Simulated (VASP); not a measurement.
## Ta3Be2: single point with PBE

Ta3Be2:

```xyz
10
Lattice="6.5039 0.0000 0.0000 0.0000 6.5039 0.0000 0.0000 0.0000 3.3576" Properties=species:S:1:pos:R:3 pbc="T T T"
Ta    3.2520    3.2520    0.0000
Ta    0.0000    0.0000    0.0000
Ta    1.1637    4.4157    1.6788
Ta    5.3402    2.0883    1.6788
Ta    2.0883    1.1637    1.6788
Ta    4.4157    5.3402    1.6788
Be    3.9929    0.7409    0.0000
Be    2.5111    5.7630    0.0000
Be    5.7630    3.9929    0.0000
Be    0.7409    2.5111    0.0000
```

The cell comes from a database or a generator and needn't be the stable form of this composition.

| Property | Result |
| --- | --- |
| Program | VASP 6.6.1 |
| Task | single point |
| Functional | PBE |
| Potentials or basis | VASP PAW PBE potentials, release 64 (Ta_pv, Be) |
| Cutoff | 520 eV |
| k mesh | 6 × 6 × 12 |
| Occupations | gaussian, width 0.1 eV |
| Spin | no spin polarisation |

```
Pressure               : 0.1 GPa
Band gap on the k mesh : none (metal or under the smearing width)
```

Forces in eV/Å, atoms in the order of the input:
```
Ta   0.000  0.000  0.000
Ta   0.000  0.000  0.000
Ta   0.000  0.000  0.000
Ta   0.000  0.000  0.000
Ta   0.000  0.000  0.000
Ta   0.000  0.000  0.000
Be   0.002  0.002  0.000
Be  -0.002 -0.002  0.000
Be  -0.002  0.002  0.000
Be   0.002 -0.002  0.000
```

Levels at points of the mesh, in eV from the Fermi level:
```tsv
k point	band 34	band 35	band 36	band 37	band 38	band 39	band 40	band 41
(0.00, 0.00, 0.00)	-0.28	-0.17	-0.17	1.10	1.53	1.61	1.62	1.62
(0.50, 0.00, 0.00)	-0.18	0.26	0.26	1.00	1.00	1.52	1.52	2.18
(0.50, 0.50, 0.00)	-0.15	-0.05	-0.05	0.46	0.46	1.03	1.03	2.41
(0.00, 0.00, 0.50)	-0.02	-0.02	0.57	0.67	0.67	0.70	0.98	1.09
(0.50, 0.00, 0.50)	-0.75	-0.69	-0.69	-0.04	-0.04	0.20	0.20	3.10
(0.50, 0.50, 0.50)	-0.93	-0.76	-0.76	-0.73	-0.73	-0.33	-0.33	3.45
```

Wall time 11 min on 1 thread of Intel(R) Xeon(R) Platinum 8259CL CPU @ 2.50GHz (Skylake/Cascade Lake), with other jobs on the host, peak memory 0.48 GiB.

Spin-orbit coupling is left out, which matters for the levels of Ta.
